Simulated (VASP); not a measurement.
## YSi2Ir2: energy above the fitted minimum against volume, fitted and tested on a withheld row

System: YSi2Ir2, 1 Y, 2 Si and 2 Ir in the cell, space group I4/mmm. From the study “YSi2Ir2: structure and properties in VASP”.

Method: Birch-Murnaghan fit, LDA; plane waves and PAW (VASP 6.6.1). Spin-orbit coupling is left out, and with elements this heavy it would split and shift bands near the Fermi level. The k-sampling is coarse for a metal, so the Fermi level, pressures and the shape of the cell carry errors. With an odd electron count and no spin the cell is a metal by construction. No search among competing phases was made, and a listed structure need not be the one stable at ambient conditions. All values are for a static lattice at zero temperature.

The table, with one value held back:

| volume (Å³/atom) | energy above the fitted minimum (eV/atom) |
| --- | --- |
| 14.963 | ? |
| 15.281 | 0.01855 |
| 15.599 | 0.00451 |
| 15.918 | -0.00001 |
| 16.236 | 0.00402 |
| 16.554 | 0.01569 |
| 16.873 | 0.03419 |

Fit the rows given and predict the energy above the fitted minimum at volume = 14.963 Å³/atom.

**Law.** Energy against volume follows the Birch–Murnaghan form, which is a polynomial in the Eulerian strain: third order, a cubic in t = (V/15.918)^(−2/3) − 1. In symbols, E = c0 + c1 t + c2 t² + c3 t³, with energy above the fitted minimum in eV/atom.

**Fit.** Least squares on 6 rows gives c0 = -7.0772e-6, c1 = 0.0046525, c2 = 23.9802 and c3 = 7.74191.

| volume (Å³/atom) | t | computed | fit | computed − fit |
| --- | --- | --- | --- | --- |
| 15.281 | 0.027601 | 0.01855 | 0.018552 | -0.000002 |
| 15.599 | 0.013587 | 0.00451 | 0.004503 | 0.000007 |
| 15.918 | 0 | -0.00001 | -0.000007 | -0.000003 |
| 16.236 | -0.0131 | 0.00402 | 0.004030 | -0.000010 |
| 16.554 | -0.02578 | 0.01569 | 0.015678 | 0.000012 |
| 16.873 | -0.038098 | 0.03419 | 0.034194 | -0.000004 |

The slope vanishes at t = -9.70e-5, so the minimum lies at V = 15.918 × (1 + t)^(−3/2) = 15.92 Å³/atom. There B = V d²E/dV² = (4/9)(1 + t)² (d²E/dt²) / V = 214 GPa.

**Prediction.** At volume = 14.963 Å³/atom, t = 0.042109, so the law predicts 0.043288 eV/atom. The computed value is 0.04324 eV/atom, 0.000048 below the prediction. The row lies beyond the fitted rows, so this is an extrapolation. The miss is 6.5 times the rms residual of the fit, 0.000007.

Wall times in the study that this comes from, which may hold more runs than are used here (VASP, LDA, YSi2Ir2, 5 atoms, cutoff 400 eV), all on 4 MPI ranks of Intel Xeon Platinum 8259CL at 2.50GHz (Skylake/Cascade Lake), shared host:

| run | k-mesh | runs | wall time |
| --- | --- | --- | --- |
| cell relaxation | 5×5×5 | 2 | 10 to 36 s each |
| SCF | 5×5×5 | 8 | 9 to 10 s each |
| SCF and bands | 5×5×5 | 1 | 50 s |
| SCF and DOS | 8×8×8 | 1 | 32 s |

[Hosts, paths, dates, database ids (printed as entryN), source tags and the programs' standing remarks are cut or masked in the printed files.]

[A measured line is paired with the nearest computed mode of its activity, which favours agreement.]

[In band tables of VASP the shares of atoms and orbitals are scaled to a sum of 1 inside the atoms' spheres.]
